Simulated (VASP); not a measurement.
**BaZnAsF: the band gap up a ladder of functionals**

Aim: the band gap of BaZnAsF at many levels of theory on one cell, with the cost of each. The levels: LDA, PBEsol, r2SCAN, TB-mBJ, SCAN, LAK, HSE06, PBEsol + SOC and TB-mBJ + SOC. LASPH is on for some levels and off for others; the table marks which. The start is a computed cell from the Materials Project.

Main program and level: VASP 6.6.1; LDA; plane waves and PAW (Ba_sv, Zn, As, F), in the first sound run; inputs show where later runs differ.

### Step 1. Set-up

The structure is tetragonal, space group P4/nmm (No. 129). The conventional cell has a = 4.299 Å, b = 4.299 Å, c = 9.622 Å, α = 90.00°, β = 90.00°, γ = 90.00°. Nearest to Ba lie 4 F at 2.67 Å and 4 As at 3.49 Å. Nearest to Zn lie 4 As at 2.63 Å. As has 4 Zn at 2.63 Å and 4 Ba at 3.49 Å nearest. F has 4 Ba at 2.67 Å nearest. Farther neighbours and most contacts between anions are not listed.

Coordinates:

```cif
data_structure
_symmetry_space_group_name_H-M 'P 1'
_symmetry_Int_Tables_number 1
_cell_length_a 4.2992
_cell_length_b 4.2992
_cell_length_c 9.6217
_cell_angle_alpha 90.000
_cell_angle_beta 90.000
_cell_angle_gamma 90.000
_cell_volume 177.84
loop_
_atom_site_label
_atom_site_type_symbol
_atom_site_fract_x
_atom_site_fract_y
_atom_site_fract_z
_atom_site_occupancy
Ba1 Ba 0.00000 0.50000 0.83549 1
Ba2 Ba 0.50000 0.00000 0.16451 1
Zn3 Zn 0.50000 0.50000 0.50000 1
Zn4 Zn 0.00000 0.00000 0.50000 1
As5 As 0.00000 0.50000 0.34339 1
As6 As 0.50000 0.00000 0.65661 1
F7 F 0.50000 0.50000 0.00000 1
F8 F 0.00000 0.00000 0.00000 1
```

### Step 2. Bands with LDA, k 3×3×2

The mesh alone shows little of the dispersion and can miss band extrema, so KPOINTS_OPT adds a path through the symmetry points after the self-consistent cycle. LDA, the lowest rung, knows the local density alone.

INCAR

```
SYSTEM = BaZnAsF
PREC = Accurate
ENCUT = 520
EDIFF = 1E-06
NELM = 100
ISMEAR = 0
SIGMA = 0.02
LREAL = .FALSE.
ALGO = Normal
GGA = CA
NBANDS = 54
LORBIT = 11
LWAVE = .FALSE.
LCHARG = .FALSE.
KPAR = 2
NCORE = 4
```

POSCAR

```
BaZnAsF
1.0
    4.2992330000      0.0000000000      0.0000000000
    0.0000000000      4.2992330000      0.0000000000
    0.0000000000      0.0000000000      9.6216940000
Ba Zn As F
2 2 2 2
Direct
    0.0000000000      0.5000000000      0.8354870000
    0.5000000000      0.0000000000      0.1645130000
    0.5000000000      0.5000000000      0.5000000000
    0.0000000000      0.0000000000      0.5000000000
    0.0000000000      0.5000000000      0.3433890000
    0.5000000000      0.0000000000      0.6566110000
    0.5000000000      0.5000000000      0.0000000000
    0.0000000000      0.0000000000      0.0000000000
```

KPOINTS

```
Automatic mesh
0
Gamma
3 3 2
0 0 0
```

KPOINTS_OPT

```
Line mode
12
Line-mode
Reciprocal
  0.00000000   0.00000000   0.00000000 GAMMA
  0.00000000   0.50000000   0.00000000 X

  0.00000000   0.50000000   0.00000000 X
  0.50000000   0.50000000   0.00000000 M

  0.50000000   0.50000000   0.00000000 M
  0.00000000   0.00000000   0.00000000 GAMMA

  0.00000000   0.00000000   0.00000000 GAMMA
  0.00000000   0.00000000   0.50000000 Z

  0.00000000   0.00000000   0.50000000 Z
  0.00000000   0.50000000   0.50000000 R

  0.00000000   0.50000000   0.50000000 R
  0.50000000   0.50000000   0.50000000 A

  0.50000000   0.50000000   0.50000000 A
  0.00000000   0.00000000   0.50000000 Z

  0.00000000   0.50000000   0.00000000 X
  0.00000000   0.50000000   0.50000000 R

  0.50000000   0.50000000   0.00000000 M
  0.50000000   0.50000000   0.50000000 A
```

Potentials, in the order of the species: Ba_sv, Zn, As and F (PBE family, release 64).

Command:

```bash
$ mpirun -np 8 vasp_std
```

What it wrote:

```text
[banner, memory and clock lines left out]
running    8 mpi-ranks, on    1 nodes
 distrk:  each k-point on    4 cores,    2 groups
 distr:  one band on    4 cores,    1 groups

 POSCAR found type information on POSCAR BaZnAsF
 POSCAR found :  4 types and       8 ions
|                                                                             |
|               ----> ADVICE to this user running VASP <----                  |
|                                                                             |
|     You enforced a specific xc type in the INCAR file but a different       |
|     [... a line on the potential file left out ...]
|     I HOPE YOU KNOW WHAT YOU ARE DOING!                                     |
|                                                                             |

 LDA part: xc-table for (Slater(with rela. corr.)+CA(PZ))
 , standard interpolation
 POSCAR, INCAR and KPOINTS ok, starting setup
 FFT: planning ... GRIDC
 FFT: planning ... GRID_SOFT
 FFT: planning ... GRID
 WAVECAR not read
 entering main loop
       N       E                     dE             d eps       ncg     rms          rms(c)
DAV:   1     0.592331610628E+03    0.59233E+03   -0.28623E+04   648   0.130E+03
DAV:   2     0.372170589253E+02   -0.55511E+03   -0.51012E+03   672   0.328E+02
DAV:   3    -0.379784028036E+02   -0.75195E+02   -0.73505E+02   762   0.129E+02
DAV:   4    -0.415306107516E+02   -0.35522E+01   -0.35281E+01   876   0.242E+01
DAV:   5    -0.416163397158E+02   -0.85729E-01   -0.85645E-01   874   0.340E+00    0.101E+01
DAV:   6    -0.387434875749E+02    0.28729E+01   -0.83982E+00   834   0.303E+01    0.655E+00
DAV:   7    -0.386427639523E+02    0.10072E+00   -0.13853E+00   754   0.584E+00    0.336E+00
DAV:   8    -0.385688044095E+02    0.73960E-01   -0.10571E-01   796   0.179E+00    0.795E-01
DAV:   9    -0.385616623048E+02    0.71421E-02   -0.16930E-02   896   0.753E-01    0.196E-01
DAV:  10    -0.385617990368E+02   -0.13673E-03   -0.47695E-03   746   0.288E-01    0.892E-02
DAV:  11    -0.385618111882E+02   -0.12151E-04   -0.23889E-04   744   0.673E-02    0.483E-02
DAV:  12    -0.385618218131E+02   -0.10625E-04   -0.61830E-05   776   0.352E-02    0.894E-03
DAV:  13    -0.385618209778E+02    0.83527E-06   -0.11258E-05   824   0.176E-02    0.458E-03
DAV:  14    -0.385618210851E+02   -0.10727E-06   -0.21368E-06   626   0.610E-03
   1 F= -.38561821E+02 E0= -.38561494E+02  d E =-.654584E-03
 Start KPOINTS_OPT (optional k-point list driver)
k-point batch [1-6\108]
       N       E                     dE             ncg
DAV:   1     0.104951820652E+04   -0.41859E+03      648
DAV:   2    -0.218315344082E+04   -0.32327E+04      656
DAV:   3    -0.265146435025E+04   -0.46831E+03      762
DAV:   4    -0.267720759380E+04   -0.25743E+02      848
DAV:   5    -0.267777920304E+04   -0.57161E+00      884
DAV:   6    -0.267778705116E+04   -0.78481E-02      848
DAV:   7    -0.267778711998E+04   -0.68825E-04      882
DAV:   8    -0.267778712176E+04   -0.17824E-05      608
DAV:   9    -0.267778712185E+04   -0.88532E-07      500
[...]
k-point batch [103-108\108]
       N       E                     dE             ncg
DAV:   1     0.885983451387E+03   -0.12394E+05      648
DAV:   2    -0.232191613955E+04   -0.32079E+04      680
DAV:   3    -0.274425357339E+04   -0.42234E+03      754
DAV:   4    -0.276670621585E+04   -0.22453E+02      896
DAV:   5    -0.276714517404E+04   -0.43896E+00      912
DAV:   6    -0.276715301247E+04   -0.78384E-02      888
DAV:   7    -0.276715303027E+04   -0.17798E-04      816
DAV:   8    -0.276715303048E+04   -0.21140E-06      626
```

The job ended after 34 s (8 MPI ranks of Intel Xeon 6975P-C (Granite Rapids), shared host; peak memory 1.6 GiB; 4 min of CPU time).

Lines that name or quote the potential files are left out of all logs, and their timing lines are given in words.

From OUTCAR (step 2):

```text
ion  position               nearest neighbor table
   1  0.000  0.500  0.835-   7 2.67   8 2.67   8 2.67   7 2.67   6 3.49   6 3.49   6 3.49   6 3.49
                             3 3.88   4 3.88   4 3.88   3 3.88   2 4.39   2 4.39   2 4.39   2 4.39
   2  0.500  0.000  0.165-   7 2.67   8 2.67   7 2.67   8 2.67   5 3.49   5 3.49   5 3.49   5 3.49
                             4 3.88   3 3.88   4 3.88   3 3.88   1 4.39   1 4.39   1 4.39   1 4.39
   3  0.500  0.500  0.500-   5 2.63   6 2.63   6 2.63   5 2.63   4 3.04   4 3.04   4 3.04   4 3.04
                             1 3.88   2 3.88   2 3.88   1 3.88
   4  0.000  0.000  0.500-   5 2.63   6 2.63   5 2.63   6 2.63   3 3.04   3 3.04   3 3.04   3 3.04
                             2 3.88   1 3.88   2 3.88   1 3.88
   5  0.000  0.500  0.343-   3 2.63   4 2.63   4 2.63   3 2.63   2 3.49   2 3.49   2 3.49   2 3.49

  LATTYP: Found a simple tetragonal cell.
 ALAT       =     4.2992330000
 C/A-ratio  =     2.2380024530

 Subroutine GETGRP returns: Found 16 space group operations
 (whereof  8 operations were pure point group operations)

The static configuration has the point symmetry D_2d.
 The point group associated with its full space group is D_4h.

 Found      6 irreducible k-points:

   k-points           NKPTS =      6   k-points in BZ     NKDIM =      6   number of bands    NBANDS=     54

   dimension x,y,z NGX =    32 NGY =   32 NGZ =   72
   dimension x,y,z NGXF=    64 NGYF=   64 NGZF=  144

   ENCUT  =  520.0 eV  38.22 Ry    6.18 a.u.   7.99  7.99 17.89*2*pi/ulx,y,z

   NELECT =      68.0000    total number of electrons

 k-points in reciprocal lattice and weights: Automatic mesh
   0.00000000  0.00000000  0.00000000       0.056
   0.33333333  0.00000000  0.00000000       0.222
   0.33333333  0.33333333  0.00000000       0.222
   0.00000000  0.00000000  0.50000000       0.056
   0.33333333  0.00000000  0.50000000       0.222
   0.33333333  0.33333333  0.50000000       0.222

 average (electrostatic) potential at core
       1 -36.8609       2 -36.8609       3 -36.2567       4 -36.2567       5 -50.6302
       6 -50.6302       7 -76.9486       8 -76.9486

 E-fermi :   2.5878

 k-point     1 :       0.0000    0.0000    0.0000
  band No.  band energies     occupation
    ...
     30       0.5427      2.00000
     31       0.5427      2.00000
     32       1.9320      2.00000
     33       2.5633      1.91660
     34       2.5633      1.91660
     35       2.6056      0.20970
     36       3.9367      0.00000
     37       4.0768      0.00000
     38       4.8073      0.00000
     39       5.6469      0.00000
    ...

 k-point     2 :       0.3333    0.0000    0.0000
  band No.  band energies     occupation
    ...
     30      -1.6022      2.00000
     31       1.1119      2.00000
     32       1.1547      2.00000
     33       1.9003      2.00000
     34       2.1774      2.00000
     35       3.9018      0.00000
     36       4.5914      0.00000
     37       4.7137      0.00000
     38       6.1050      0.00000
     39       6.1362      0.00000
    ...

 k-point     3 :       0.3333    0.3333    0.0000
  band No.  band energies     occupation
    ...
     30      -1.6838      2.00000
     31      -0.3099      2.00000
     32       0.5927      2.00000
     33       0.8838      2.00000
     34       1.1953      2.00000
     35       4.7439      0.00000
     36       4.8716      0.00000
     37       5.3504      0.00000
     38       5.3924      0.00000
     39       7.1774      0.00000
    ...

  Total       -5.7859126     -5.7859126     -5.9729277      0.0000000      0.0000000     -0.0000000
  in kB      -52.1253457    -52.1253457    -53.8101665      0.0000000      0.0000000     -0.0000000
  external PRESSURE =     -52.6869527 kB  Pullay stress =       0.0000000 kB

  energy-cutoff  :      520.00
  volume of cell :      177.84
      direct lattice vectors                 reciprocal lattice vectors
     4.299233000  0.000000000  0.000000000     0.232599629  0.000000000  0.000000000
     0.000000000  4.299233000  0.000000000     0.000000000  0.232599629  0.000000000
     0.000000000  0.000000000  9.621694000     0.000000000  0.000000000  0.103931802

 POSITION                                       TOTAL-FORCE (eV/Angst)
 -----------------------------------------------------------------------------------
      0.00000      2.14962      8.03880         0.000000      0.000000      0.277643
      2.14962      0.00000      1.58289         0.000000     -0.000000     -0.277643
      2.14962      2.14962      4.81085         0.000000     -0.000000      0.000000
      0.00000      0.00000      4.81085         0.000000      0.000000      0.000000
      0.00000      2.14962      3.30398         0.000000     -0.000000      0.304414
      2.14962      0.00000      6.31771         0.000000     -0.000000     -0.304414
      2.14962      2.14962      0.00000         0.000000      0.000000      0.000000
      0.00000      0.00000      0.00000         0.000000     -0.000000      0.000000
 -----------------------------------------------------------------------------------
    total drift:                                0.000000      0.000000      0.000000

  FREE ENERGIE OF THE ION-ELECTRON SYSTEM (eV)
  ---------------------------------------------------
  free  energy   TOTEN  =       -38.5618210851 eV

  energy  without entropy=      -38.5611665015  energy(sigma->0) =      -38.56149379

 total charge
# of ion       s       p       d       tot
------------------------------------------
    1        1.994   5.587   0.263   7.845
    2        1.994   5.587   0.263   7.845
    3        0.530   0.417   9.767  10.715
    4        0.530   0.417   9.767  10.715
    5        1.221   1.563   0.016   2.799
    6        1.221   1.563   0.016   2.799
    7        1.726   4.329   0.000   6.056
    8        1.726   4.329   0.000   6.056
--------------------------------------------------
tot         10.944  23.792  20.093  54.829

[... 3 further parts left out ...]
```

Spin-orbit coupling is off here; with elements this heavy it splits and shifts levels by tenths of an eV or more. Harder data sets than Ba_sv exist (the GW ones), and pressures, volumes and forces can shift noticeably with them. The PAW data sets were made with PBE, though LDA sets exist; this is a small mismatch. At this level the cell is under a tension of 5.3 GPa, so at these settings it is away from equilibrium.

This step gave:

| Item | Value |
| --- | --- |
| SCF cycles | 14 |
| electrons | 68 |
| bands | 54 |
| irreducible k-points | 6 |
| symmetry operations | 16 |
| free energy (TOTEN) | -38.56 eV |
| energy at zero smearing | -38.56 eV |
| Fermi energy | 2.588 eV |
| pressure | -5.269 GPa |
| metallic | no |
| least gap on mesh and path | 0.04230 eV |
| least direct gap on mesh and path | 0.04230 eV |
| valence top at k | 0, 0, 0 |
| conduction bottom at k | 0, 0, 0 |
| least direct gap at k | 0, 0, 0 |

Electronic bands along the path, in eV, zero at the valence-band top; v1 is the highest filled band, c1 the lowest empty one:

```
          point     v4     v3     v2     v1    c1    c2    c3    c4
              Γ  -2.02  -0.63   0.00   0.00  0.04  1.37  1.51  2.24
0.45 of the way  -1.71  -1.24  -0.59  -0.18  1.04  2.12  2.42  2.97
              X  -1.09  -1.09  -0.86  -0.86  1.59  1.59  2.65  2.65
0.55 of the way  -2.27  -2.27  -1.58  -1.58  2.20  2.20  2.86  2.86
              M  -2.39  -2.39  -2.36  -2.36  2.09  2.09  2.69  2.69
0.55 of the way  -2.78  -1.37  -1.15  -0.79  2.41  2.60  2.85  3.05
              Γ  -2.02  -0.63   0.00   0.00  0.04  1.37  1.51  2.24
0.55 of the way  -2.02  -0.82   0.00   0.00  0.09  1.39  1.87  1.92
              Z  -2.02  -0.95  -0.01  -0.01  0.13  1.48  1.68  2.17
0.45 of the way  -1.70  -1.06  -0.61  -0.20  1.08  2.07  2.40  3.29
              R  -1.05  -1.05  -0.85  -0.85  1.67  1.67  2.65  2.65
0.45 of the way  -2.06  -2.06  -1.49  -1.49  2.42  2.42  2.97  2.97
              A  -2.39  -2.39  -2.35  -2.35  2.31  2.31  2.76  2.76
0.55 of the way  -2.85  -1.36  -1.07  -0.74  2.48  2.78  2.88  3.55
              Z  -2.02  -0.95  -0.01  -0.01  0.13  1.48  1.68  2.17
      jump to X  -1.09  -1.09  -0.86  -0.86  1.59  1.59  2.65  2.65
0.55 of the way  -1.07  -1.07  -0.86  -0.86  1.63  1.63  2.66  2.66
              R  -1.05  -1.05  -0.85  -0.85  1.67  1.67  2.65  2.65
      jump to M  -2.39  -2.39  -2.36  -2.36  2.09  2.09  2.69  2.69
0.45 of the way  -2.37  -2.37  -2.37  -2.37  2.17  2.17  2.72  2.72
              A  -2.39  -2.39  -2.35  -2.35  2.31  2.31  2.76  2.76
```

Of the projections kept (Ba, Zn, As, F), the largest for each band there; the rest of the weight can lie on other orbitals:

| point | v4 | v3 | v2 | v1 | c1 | c2 | c3 | c4 |
| --- | --- | --- | --- | --- | --- | --- | --- | --- |
| Γ | As 0.58 | As 0.63 | As 0.76 | As 0.76 | Zn 0.86 | Zn 0.40 | As 0.54 | Ba 0.49 |
| X | As 0.68 | As 0.68 | As 0.68 | As 0.68 | Zn 0.46 | Zn 0.46 | Ba 0.64 | Ba 0.64 |
| M | As 0.61 | As 0.61 | As 0.60 | As 0.60 | Ba 0.45 | Ba 0.45 | Zn 0.40 | Zn 0.40 |
| Γ | As 0.58 | As 0.63 | As 0.76 | As 0.76 | Zn 0.86 | Zn 0.40 | As 0.54 | Ba 0.49 |
| Z | As 0.58 | As 0.68 | As 0.76 | As 0.76 | Zn 0.89 | Zn 0.42 | Ba 0.73 | As 0.51 |
| R | As 0.69 | As 0.69 | As 0.67 | As 0.67 | Zn 0.51 | Zn 0.51 | Ba 0.67 | Ba 0.67 |

Force by atom:

```
atom  x (eV/Å)  y (eV/Å)  z (eV/Å)   size
 Ba1     0.000     0.000     0.278  0.278
 Ba2     0.000     0.000    -0.278  0.278
 Zn3     0.000     0.000     0.000  0.000
 Zn4     0.000     0.000     0.000  0.000
 As5     0.000     0.000     0.304  0.304
 As6     0.000     0.000    -0.304  0.304
  F7     0.000     0.000     0.000  0.000
  F8     0.000     0.000     0.000  0.000
```

The gap is 0.04 eV, direct at Γ.

(Continued in part 2 of 5.)

[Lines on the potential files, build, host, timing and source positions are cut from VASP's logs without a mark.]

[Logs are printed without paths, hosts, clocks, repeated set-up lines and the standing remarks that a program may print on its own settings, such as how far it seeks lower states.]

[Hosts, paths, dates, database ids (printed as entryN), source tags and the programs' standing remarks are cut or masked in the printed files.]

[A measured line is paired with the nearest computed mode of its activity, which favours agreement.]

[In band tables of VASP the shares of atoms and orbitals are scaled to a sum of 1 inside the atoms' spheres.]
